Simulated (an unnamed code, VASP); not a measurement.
# RbBr in two plane-wave programs

Wanted: the spread between two codes on one cell, functional and k mesh. The cell is taken from a series of runs on this material, whose earlier steps may have relaxed, scaled, displaced or heated it; both programs get it as it stands.

Program: the unnamed code. Level of theory: plane waves, with VASP 6.6.1 beside it; PBE. Results are calculated unless marked as measured.

## Step 1: Starting point

Symmetry: Fm-3m, No. 225, cubic system. The conventional cell has a = 7.014 Å, b = 7.014 Å, c = 7.014 Å, α = 90.00°, β = 90.00°, γ = 90.00°. Nearest to Rb lie 6 Br at 3.51 Å. Nearest to Br lie 6 Rb at 3.51 Å. Farther neighbours and most contacts between anions are not listed.

Coordinates:

```cif
data_structure
_symmetry_space_group_name_H-M 'Fm-3m'
_symmetry_Int_Tables_number 225
_cell_length_a 7.0138
_cell_length_b 7.0138
_cell_length_c 7.0138
_cell_angle_alpha 90.000
_cell_angle_beta 90.000
_cell_angle_gamma 90.000
_cell_volume 345.04
loop_
_atom_site_label
_atom_site_type_symbol
_atom_site_symmetry_multiplicity
_atom_site_Wyckoff_symbol
_atom_site_fract_x
_atom_site_fract_y
_atom_site_fract_z
_atom_site_occupancy
Rb1 Rb 4 a 0.00000 0.00000 0.00000 1
Br1 Br 4 b 0.50000 0.00000 0.00000 1
```

## Step 2: unnamed code: relaxation of cell and atoms, PBE

Unnamed-code runs on norm-conserving files, of PseudoDojo where its log says so.

The relaxed volume is the usual yardstick between codes: in a stiff, nearly cubic crystal its relative difference is about their pressure difference at one cell divided by the bulk modulus.

Input file input.yaml:

```yaml
crystal:
  lattice:
    - [0.0, 3.5069088158, 3.5069088158]
    - [3.5069088158, 0.0, 3.5069088158]
    - [3.5069088158, 3.5069088158, 0.0]
  atoms:
    - { symbol: Rb, position: [0.0, 0.0, 0.0] }
    - { symbol: Br, position: [0.5, 0.5, 0.5] }
kpoints:
  mp_grid: { grid: [6, 6, 6] }
hamiltonian:
  xc: pbe
  pseudopotentials: { kind: nc, accuracy: standard }
scf:
  occupations: { method: fixed }
output:
  forces: true
  stress: true
  eigenvalues: true
  write_density: true
  write_potential: true
  elf: true
  volumetric_format: npy
relax:
  adjacent_minimum: "off"
  f_tol: 0.001
  max_steps: 60
  cell: { stress_tol: 0.01 }
```

Launch:

```
$ dft run input.yaml --threads 4 --pin off --max-ram 7168MiB --backend cpu --events-out ev --progress --plain --runs-dir out
```

Numbers of over 12 decimals in the logs are rounded to 6 here.

The program printed:

```text
Engine: dft, aarch64-unknown-linux-gnu
Pseudopotentials: kind: nc
Pseudopotential: Rb, nc, valence charge 9, recommended cutoff 630 eV (normal), Rb.nc.paw (PseudoDojo's, or run here from an input of PseudoDojo's; its table is named by hamiltonian.pseudopotentials.accuracy)
Pseudopotential: Br, nc, valence charge 7, recommended cutoff 625.861884 eV (normal), Br.nc.paw (PseudoDojo's, or run here from an input of PseudoDojo's; its table is named by hamiltonian.pseudopotentials.accuracy)
Functional definition: PBE
  parameter kappa = 0.804
  parameter beta = 0.066725
  exchange = pbe_x(kappa = kappa, mu = beta*pi^2/3)
  correlation = pbe_c(beta = beta)
Crystal: 2 atoms, lattice volume = 86.259 Å³
Basis set: ecut = 630 eV, 3119 PW (Γ), exchange–correlation on 90×90×90 points (8 copies of the dense FFT grid, shifted against one another)
Bands: 12, of which v1, the nominal top of the filled ones, is band 8 counted from 1 (7 counted from 0)
Symmetry: 48 space group operations
Space group: Fm-3m (ITA 225), of the structure as read, at distance tolerance 4.4e-5 Å
k-points: 16 of 216
Non-local potential: Rb, projectors of the file, l = 0: 2, l = 1: 2, l = 2: 2, l = 3: 1
Non-local potential: Br, projectors of the file, l = 0: 2, l = 1: 2, l = 2: 2
Initial density: superposition of atomic densities (chi_scale 0.1, normalization cell, long waves kept (reshape's long-wave potential 0.00 eV rms))
Initial wavefunctions: pseudopotential atomic-orbital guess
Functional: x = pbe(κ = 0.804, μ = 0.219515), c = pbe(β = 0.066725)
SCF iter   1: F=—  HF=-1166.976702 eV  |F-HF|=—  |Δ(HF+E_count)|=         —  Δρ=2.73e-2  dr2=1.23e0  ethr=3.10e-3  ⟨swp⟩=5.6  Hψ=1132  notcnv=0  defer=19
preconditioner: auto → none  [insulator: Δε(μ)=3.135 eV  Ē_g=13.135 eV  n_scr=14 (ndim 8)  ℏωp=15.0 eV  f_vac=0.000  ε∞_Penn≈2.3]
SCF iter   2: F=—  HF=-1166.463321 eV  |F-HF|=—  |Δ(HF+E_count)|=   5.13e-1  Δρ=6.42e-3  dr2=7.14e-2  ethr=3.10e-3  ⟨swp⟩=3.0  Hψ=536  notcnv=0  defer=13
SCF iter   3: F=—  HF=-1166.461434 eV  |F-HF|=—  |Δ(HF+E_count)|=   1.89e-3  Δρ=2.94e-3  dr2=9.14e-3  ethr=4.46e-4  ⟨swp⟩=2.8  Hψ=344  notcnv=0  defer=30
SCF iter   4: F=—  HF=-1166.467331 eV  |F-HF|=—  |Δ(HF+E_count)|=   5.90e-3  Δρ=8.04e-4  dr2=8.94e-4  ethr=5.71e-5  ⟨swp⟩=2.8  Hψ=293  notcnv=0  defer=30
SCF iter   5: F=—  HF=-1166.468252 eV  |F-HF|=—  |Δ(HF+E_count)|=   9.21e-4  Δρ=9.19e-5  dr2=9.51e-6  ethr=5.59e-6  ⟨swp⟩=3.1  Hψ=353  notcnv=0  defer=30
SCF iter   6: F=—  HF=-1166.468307 eV  |F-HF|=—  |Δ(HF+E_count)|=   5.53e-5  Δρ=2.07e-5  dr2=5.33e-7  ethr=5.94e-8  ⟨swp⟩=2.2  Hψ=362  notcnv=0  defer=30
SCF iter   7: F=-1166.468307 eV  HF=-1166.468307 eV  |F-HF|=1.13e-8  |Δ(HF+E_count)|=   1.86e-7  Δρ=3.37e-6  dr2=1.51e-8  ethr=6.25e-10  ⟨swp⟩=15.2  Hψ=1981  notcnv=0
SCF 1 converged in 7 iterations: F = -1166.468307 eV  dr2 = 1.51e-8
relax step   1: F+E_penalty+E_count = -1166.46830717 eV  Δ(F+E_penalty+E_count) = +0.000e0 eV  max|allowed force component| = 9.335e-30 eV/Å  Δτ_max = 0.0000 Å  P = +0.010 GPa  Ω = 86.259 Å³  (7 SCF iters, dr2 threshold 1.00e-7 eV, accepted)
Initial density: handed on by an earlier stage of this run
Initial wavefunctions: pseudopotential atomic-orbital guess (no wavefunctions were taken with the density)
iter 1 solved again at ethr=6.37e-6 eV; its pass at ethr=3.10e-3 eV (dr2=1.02e-3 eV) is discarded
SCF iter   1: F=—  HF=-1166.468280 eV  |F-HF|=—  |Δ(HF+E_count)|=         —  Δρ=3.54e-6  dr2=9.62e-9  ethr=6.37e-6  ⟨swp⟩=3.5  Hψ=1690  notcnv=0  defer=29
eigensolver tolerance schedule: the retry pair's looser diagonalisation over-reported the residual by 105980.38 of it (diagonalisation noise at an unbounded share of the residual, at the tolerance the schedule requests for it); recorded, not acted on — ethr = c·dr2/N_el stays at c = 1.0e-1
preconditioner: auto → none  [insulator: Δε(μ)=4.195 eV  Ē_g=13.212 eV  n_scr=14 (ndim 8)  ℏωp=15.0 eV  f_vac=0.095  ε∞_Penn≈2.3]
SCF iter   2: F=—  HF=-1166.468307 eV  |F-HF|=—  |Δ(HF+E_count)|=   2.74e-5  Δρ=1.75e-6  dr2=3.76e-9  ethr=6.01e-11  ⟨swp⟩=4.8  Hψ=577  notcnv=0  defer=24
SCF iter   3: F=—  HF=-1166.468307 eV  |F-HF|=—  |Δ(HF+E_count)|=   1.05e-9  Δρ=5.84e-7  dr2=4.06e-10  ethr=2.35e-11  ⟨swp⟩=2.0  Hψ=304  notcnv=0  defer=24
SCF iter   4: F=—  HF=-1166.468307 eV  |F-HF|=—  |Δ(HF+E_count)|=  3.09e-11  Δρ=2.33e-7  dr2=5.34e-11  ethr=2.54e-12  ⟨swp⟩=2.0  Hψ=238  notcnv=0  defer=24
SCF iter   5: F=—  HF=-1166.468307 eV  |F-HF|=—  |Δ(HF+E_count)|=  8.19e-12  Δρ=3.69e-8  dr2=1.14e-12  ethr=3.34e-13 (applied; sched 1.00e-12)  ⟨swp⟩=2.0  Hψ=240  notcnv=0  defer=24
SCF iter   6: F=-1166.468307 eV  HF=-1166.468307 eV  |F-HF|=2.27e-13  |Δ(HF+E_count)|=  1.59e-12  Δρ=6.71e-9  dr2=3.81e-14  ethr=1.00e-12  ⟨swp⟩=11.3  Hψ=1336  notcnv=0
SCF 2 converged in 6 iterations: F = -1166.468307 eV  dr2 = 3.81e-14
relax step   2: F+E_penalty+E_count = -1166.46830717 eV  Δ(F+E_penalty+E_count) = -5.849e-9 eV  max|allowed force component| = 9.959e-30 eV/Å  Δτ_max = 0.0000 Å  P = +0.009 GPa  Ω = 86.259 Å³  stress off target by 9.48e-3 GPa  SCF on the basis re-selected at this cell (its energy is not comparable with the rows above)  (6 SCF iters)
basis re-selected at this cell: Δ(F+E_penalty+E_count) = -5.849e-9 eV, ΔP = -0.000 GPa vs the last step (what re-selecting the basis moved, of the pressure what is left beyond the Pulay correction that the steps carried, after the strain that the cell walked since its last selection, with what the two solves' SCF thresholds leave and, on support functions, any second-order correction that the steps lacked; it is no m [...]
SCF converged after 6 iterations
Free energy (F): -1166.468307 eV
Harris-Foulkes:  -1166.468307 eV  (|F-HF|=2.27e-13)
Internal energy: -1166.468307 eV  (E = F + TS)
E sigma→0 (E₀):  -1166.468307 eV
Fermi energy:    0.817956 eV
--- Per-component energies (eV) ---
  E_band       = -114.366035
  E_kinetic    = 317.581961
  E_local      = -641.472667  (includes V_loc(G=0)·N_el)
  E_nonlocal   = 32.226655
  E_hartree    = 210.234477
  E_xc         = -332.252325
  E_vxc        = -243.170938  (∫ρ·V_xc dr)
  E_ewald      = -752.786408
  E_smearing   = -0.000000  (= −TS)
  E_closure    = 0.000000  (closes the sum)
  Σ components = -1166.468307   (vs F -1166.468307, Δ=0.00e0)
--- Forces (eV/Å), atoms counted from 1 ---
  atom   1  Rb    -0.00000000     0.00000000     0.00000000
  atom   2  Br     0.00000000    -0.00000000    -0.00000000
  max |Σ_I F_I| component: 1.90e-29 eV/Å
--- Stress (GPa, compression-positive) ---
        0.009480       0.000000       0.000000
        0.000000       0.009480       0.000000
        0.000000       0.000000       0.009480
  P = ⅓ Tr σ = 0.0095 GPa (0.095 kbar)
--- Band table (eV; the first three rows and the last of 16) ---
  k-point 0: bands = [... 4 lower, -7.8202, 0.8180, 0.8180, 0.8180, 5.0132, 8.0774, 8.0774, 8.0774]
  k-point 1: bands = [... 4 lower, -7.8125, 0.5510, 0.7396, 0.7396, 5.6076, 7.9331, 8.3829, 8.3829]
  k-point 2: bands = [... 4 lower, -7.7973, 0.1241, 0.5917, 0.5917, 6.8255, 7.9970, 9.2310, 9.2310]
  k-point 15: bands = [... 4 lower, -7.8254, 0.4229, 0.4574, 0.5694, 7.1289, 8.3948, 8.6312, 9.4879]
--- Relaxed structure (1 steps of the walk, 1 accepted, 1 SCFs on fresh bases) ---
  F+E_penalty+E_count = -1166.46830717 eV   max|allowed force component| = 9.959e-30 eV/Å   (the final SCF, on the basis selected at the relaxed cell)
  cell:  # Å, volume = 86.2588 Å³
    - [0.0, 3.5069088158, 3.5069088158]
    - [3.5069088158, 0.0, 3.5069088158]
    - [3.5069088158, 3.5069088158, 0.0]
  atoms:
    - { symbol: Rb, position: [0.0, 0.0, 0.0] }
    - { symbol: Br, position: [0.5, 0.5, 0.5] }
```

It took 1.4 s on 4 threads of Arm Neoverse V1, shared host; peak memory 0.38 GiB.

In the SCF lines HF is the Harris–Foulkes energy and dr2 the Hartree energy of the density residual, in eV; the loop may stop once dr2 is under the threshold and the program's other checks hold. Hψ counts applications of the Hamiltonian.

## Step 3: VASP: relaxation of cell and atoms, PBE

The same cell, functional and mesh now go to VASP, with its own data sets.

Lines of VASP's logs that name or quote its potential files are left out.

Input file INCAR:

```
ALGO = Normal ; EDIFF = 1E-6
EDIFFG = -0.001 ; ENCUT = 600
GGA = PE ; IBRION = 2
ISIF = 3 ; ISMEAR = 0
LASPH = True ; LCHARG = False
LREAL = False ; LWAVE = False
NELM = 80 ; NSW = 80
PREC = Accurate ; SIGMA = 0.01
```

Input file POSCAR:

```
RbBr
1.0
    0.0000000000      3.5069088158      3.5069088158
    3.5069088158      0.0000000000      3.5069088158
    3.5069088158      3.5069088158      0.0000000000
Rb Br
1 1
Direct
    0.0000000000      0.0000000000      0.0000000000
    0.5000000000      0.5000000000      0.5000000000
```

Input file KPOINTS:

```
k-points
0
Gamma
  6 6 6
```

Potentials, in the order of the species: Rb_sv and Br (PBE family, release 64).

Launch:

```
$ mpirun -np 1 vasp_std > vasp.out
```

The program printed:

```text
[banner, memory and clock lines left out]
POSCAR found type information on POSCAR RbBr
 POSCAR found :  2 types and       2 ions
 LDA part: xc-table for (Slater+PW92), standard interpolation
 POSCAR, INCAR and KPOINTS ok, starting setup
 FFT: planning ... GRIDC
 FFT: planning ... GRID_SOFT
 FFT: planning ... GRID
 WAVECAR not read
 entering main loop
N       E                     dE             d eps       ncg     rms          rms(c)
DAV:   1     0.975528590479E+02    0.97553E+02   -0.70531E+03   384   0.124E+03
DAV:   2     0.813983054749E+00   -0.96739E+02   -0.90730E+02   568   0.201E+02
DAV:   3    -0.614926732629E+01   -0.69633E+01   -0.69277E+01   492   0.583E+01
DAV:   4    -0.635146681808E+01   -0.20220E+00   -0.20198E+00   548   0.899E+00
DAV:   5    -0.635343504195E+01   -0.19682E-02   -0.19680E-02   492   0.103E+00    0.261E+00
DAV:   6    -0.612110225654E+01    0.23233E+00   -0.36848E-01   444   0.297E+00    0.174E+00
DAV:   7    -0.610140152394E+01    0.19701E-01   -0.16731E-01   468   0.211E+00    0.895E-01
DAV:   8    -0.611408012394E+01   -0.12679E-01   -0.18264E-02   468   0.907E-01    0.108E-01
DAV:   9    -0.611493600929E+01   -0.85589E-03   -0.13348E-03   460   0.208E-01    0.720E-02
DAV:  10    -0.611541826305E+01   -0.48225E-03   -0.49738E-04   412   0.164E-01    0.121E-02
DAV:  11    -0.611543278638E+01   -0.14523E-04   -0.30411E-05   492   0.389E-02    0.973E-03
DAV:  12    -0.611543673793E+01   -0.39515E-05   -0.11733E-05   440   0.214E-02    0.291E-03
DAV:  13    -0.611543691629E+01   -0.17837E-06   -0.18244E-07   364   0.362E-03
   1 F= -.61154369E+01 E0= -.61154369E+01  d E =-.611544E+01
[...]
2 F= -.61154647E+01 E0= -.61154647E+01  d E =-.278178E-04
[...]
3 F= -.61154569E+01 E0= -.61154569E+01  d E =-.199800E-04
       N       E                     dE             d eps       ncg     rms          rms(c)
DAV:   1    -0.611599758283E+01   -0.54092E-03   -0.10273E-02   416   0.709E-01    0.109E-01
DAV:   2    -0.611557589793E+01    0.42168E-03   -0.82562E-04   480   0.198E-01    0.476E-02
DAV:   3    -0.611547153894E+01    0.10436E-03   -0.34439E-04   536   0.115E-01    0.147E-02
DAV:   4    -0.611547401007E+01   -0.24711E-05   -0.96604E-06   568   0.187E-02    0.737E-03
DAV:   5    -0.611547586308E+01   -0.18530E-05   -0.17352E-06   416   0.931E-03    0.360E-03
DAV:   6    -0.611547667961E+01   -0.81653E-06   -0.35884E-07   240   0.546E-03
   4 F= -.61154767E+01 E0= -.61154767E+01  d E =-.397633E-04
[... lines that VASP prints between these steps are left out, but for these:]
 ZBRENT: can't locate minimum, use default step
 ZBRENT: interpolating
 reached required accuracy - stopping structural energy minimisation
```

From OUTCAR (step 3):

```text
 ion  position               nearest neighbor table
   1  0.000  0.000  0.000-   2 3.51   2 3.51   2 3.51   2 3.51   2 3.51   2 3.51
   2  0.500  0.500  0.500-   1 3.51   1 3.51   1 3.51   1 3.51   1 3.51   1 3.51

----------------------------------------------------------------------------------------

  volume of cell :      86.2588

  direct lattice vectors                    reciprocal lattice vectors
     0.000000000  3.506908816  3.506908816    -0.142575706  0.142575706  0.142575706
     3.506908816  0.000000000  3.506908816     0.142575706 -0.142575706  0.142575706
     3.506908816  3.506908816  0.000000000     0.142575706  0.142575706 -0.142575706

 Following reciprocal coordinates:
            Coordinates               Weight
  0.000000  0.000000  0.000000      1.000000
  0.166667  0.000000  0.000000      8.000000
  0.333333  0.000000  0.000000      8.000000
  0.500000  0.000000  0.000000      4.000000
  0.166667  0.166667  0.000000      6.000000
  0.333333  0.166667  0.000000     24.000000
  0.500000  0.166667  0.000000     24.000000
 -0.333333  0.166667  0.000000     24.000000
 -0.166667  0.166667  0.000000     12.000000
  0.333333  0.333333  0.000000      6.000000
  0.500000  0.333333  0.000000     24.000000
 -0.333333  0.333333  0.000000     12.000000
  0.500000  0.500000  0.000000      3.000000
  0.500000  0.333333  0.166667     24.000000
 -0.333333  0.333333  0.166667     24.000000
 -0.333333  0.500000  0.166667     12.000000
   k-points           NKPTS =     16   k-points in BZ     NKDIM =     16   number of bands    NBANDS=     12
   number of dos      NEDOS =    301   number of ions     NIONS =      2
   total plane-waves  NPLWV =  64000
   dimension x,y,z NGX =    40 NGY =   40 NGZ =   40
   dimension x,y,z NGXF=    80 NGYF=   80 NGZF=   80
   ions per type =               1   1
   NGX,Y,Z   is equivalent  to a cutoff of  13.41, 13.41, 13.41 a.u.
   NGXF,Y,Z  is equivalent  to a cutoff of  26.82, 26.82, 26.82 a.u.
 SYSTEM =  unknown system
[...]
1     -26.5861      2.00000
      2     -14.1263      2.00000
      3     -10.6568      2.00000
      4     -10.6568      2.00000
      5     -10.6568      2.00000
      6      -2.0129      2.00000
      7      -2.0129      2.00000
      8      -2.0129      2.00000
      9       2.1713      0.00000
     10       5.2377      0.00000
     11       5.2377      0.00000
     12       5.2377      0.00000

 k-point     2 :       0.1667    0.0000    0.0000
  band No.  band energies     occupation
      1     -26.5845      2.00000
      2     -14.1333      2.00000
      3     -10.6586      2.00000
      4     -10.6586      2.00000
      5     -10.6493      2.00000
      6      -2.2788      2.00000
      7      -2.0910      2.00000
      8      -2.0910      2.00000
      9       2.7636      0.00000
     10       5.0950      0.00000
     11       5.5429      0.00000
     12       5.5429      0.00000

 k-point     3 :       0.3333    0.0000    0.0000
  band No.  band energies     occupation
      1     -26.5814      2.00000
      2     -14.1472      2.00000
      3     -10.6620      2.00000
      4     -10.6620      2.00000
      5     -10.6344      2.00000
      6      -2.7043      2.00000
      7      -2.2384      2.00000
      8      -2.2384      2.00000
      9       3.9793      0.00000
     10       5.1565      0.00000
     11       6.3894      0.00000
     12       6.3894      0.00000

 k-point     4 :       0.5000    0.0000    0.0000
  band No.  band energies     occupation
      1     -26.5798      2.00000
      2     -14.1541      2.00000
      3     -10.6637      2.00000
      4     -10.6637      2.00000
      5     -10.6270      2.00000
      6      -2.8839      2.00000
      7      -2.3083      2.00000
      8      -2.3083      2.00000
      9       4.6118      0.00000
     10       5.4437      0.00000
     11       7.2507      0.00000
     12       7.2507      0.00000

------------------------ aborting loop because EDIFF is reached ----------------------------------------

  FORCE on cell =-STRESS in cart. coord.  units (eV):
  Direction    XX          YY          ZZ          XY          YZ          ZX
  --------------------------------------------------------------------------------------
  augment    -6.58104    -6.58104    -6.58104     0.00000     0.00000     0.00000
  -------------------------------------------------------------------------------------
  Total       -0.0013753     -0.0013753     -0.0013753      0.0000000     -0.0000000      0.0000000
  in kB       -0.0254504     -0.0254504     -0.0254504      0.0000000     -0.0000000      0.0000000
  external PRESSURE =      -0.0254504 kB  Pullay stress =       0.0000000 kB

 VOLUME and BASIS-vectors are now :
 -----------------------------------------------------------------------------
  energy-cutoff  :      600.00
  volume of cell :       86.58
      direct lattice vectors                 reciprocal lattice vectors
     0.000000000  3.511230407  3.511230407    -0.142400225  0.142400225  0.142400225
     3.511230407  0.000000000  3.511230407     0.142400225 -0.142400225  0.142400225
     3.511230407  3.511230407 -0.000000000     0.142400225  0.142400225 -0.142400225

 POSITION                                       TOTAL-FORCE (eV/Angst)
 -----------------------------------------------------------------------------------
      0.00000      0.00000      0.00000         0.000000      0.000000     -0.000000
      3.51123      3.51123      3.51123        -0.000000      0.000000      0.000000
 -----------------------------------------------------------------------------------
    total drift:                                0.000000     -0.000000     -0.000000

  FREE ENERGIE OF THE ION-ELECTRON SYSTEM (eV)
  ---------------------------------------------------
  free  energy   TOTEN  =        -6.1154766796 eV

  energy  without entropy=       -6.1154766796  energy(sigma->0) =       -6.11547668

 reached required accuracy - stopping structural energy minimisation

[... 12 further parts left out ...]
```

CONTCAR:

```
RbBr
   1.00000000000000
     0.0000000000000000    3.5112304065953133    3.5112304065953133
     3.5112304065953133    0.0000000000000000    3.5112304065953133
     3.5112304065953133    3.5112304065953133   -0.0000000000000000
  Rb              Br
     1     1
Direct
     0.0000000000000000    0.0000000000000000    0.0000000000000000
     0.5000000000000000    0.5000000000000000    0.5000000000000000
```

## Step 4: Differences

Known differences besides the potentials themselves: fixed occupations in the unnamed code, narrow Gaussian smearing in VASP; the cutoff is 630 eV in the unnamed code and 600 eV in VASP; the unnamed code adds a Pulay correction to the stress that steers its cell, VASP none. Total energies have different zeros and are not compared.

Both answers:

| quantity | unnamed code | VASP | difference |
| --- | --- | --- | --- |
| volume (Å³) | 86.26 | 86.58 | -0.37 % |
| edge a after relaxation, in the typed setting (Å) | 4.960 | 4.966 | -0.12 % |

## Step 5: Results

```yaml
difference_in_volume_relaxation_of_cell_and_atoms_pbe: -0.37 %
```

**Reading.** The difference in volume is -0.37 % (relaxation of cell and atoms, PBE), within the 1.2 % picked in this series as the mark of a large difference, as far as the stopping tolerances let one tell. Such differences can come from data sets, numerical settings and the points named under the comparisons, not from the functional's error against experiment.

[Lines on the potential files, build, host, timing and source positions are cut from VASP's logs without a mark.]

[Logs are printed without paths, hosts, clocks, repeated set-up lines and the standing remarks that a program may print on its own settings, such as how far it seeks lower states.]

[Hosts, paths, dates, database ids (printed as entryN), source tags and the programs' standing remarks are cut or masked in the printed files.]

[VASP runs that did not converge can be left out without a line of their own.]
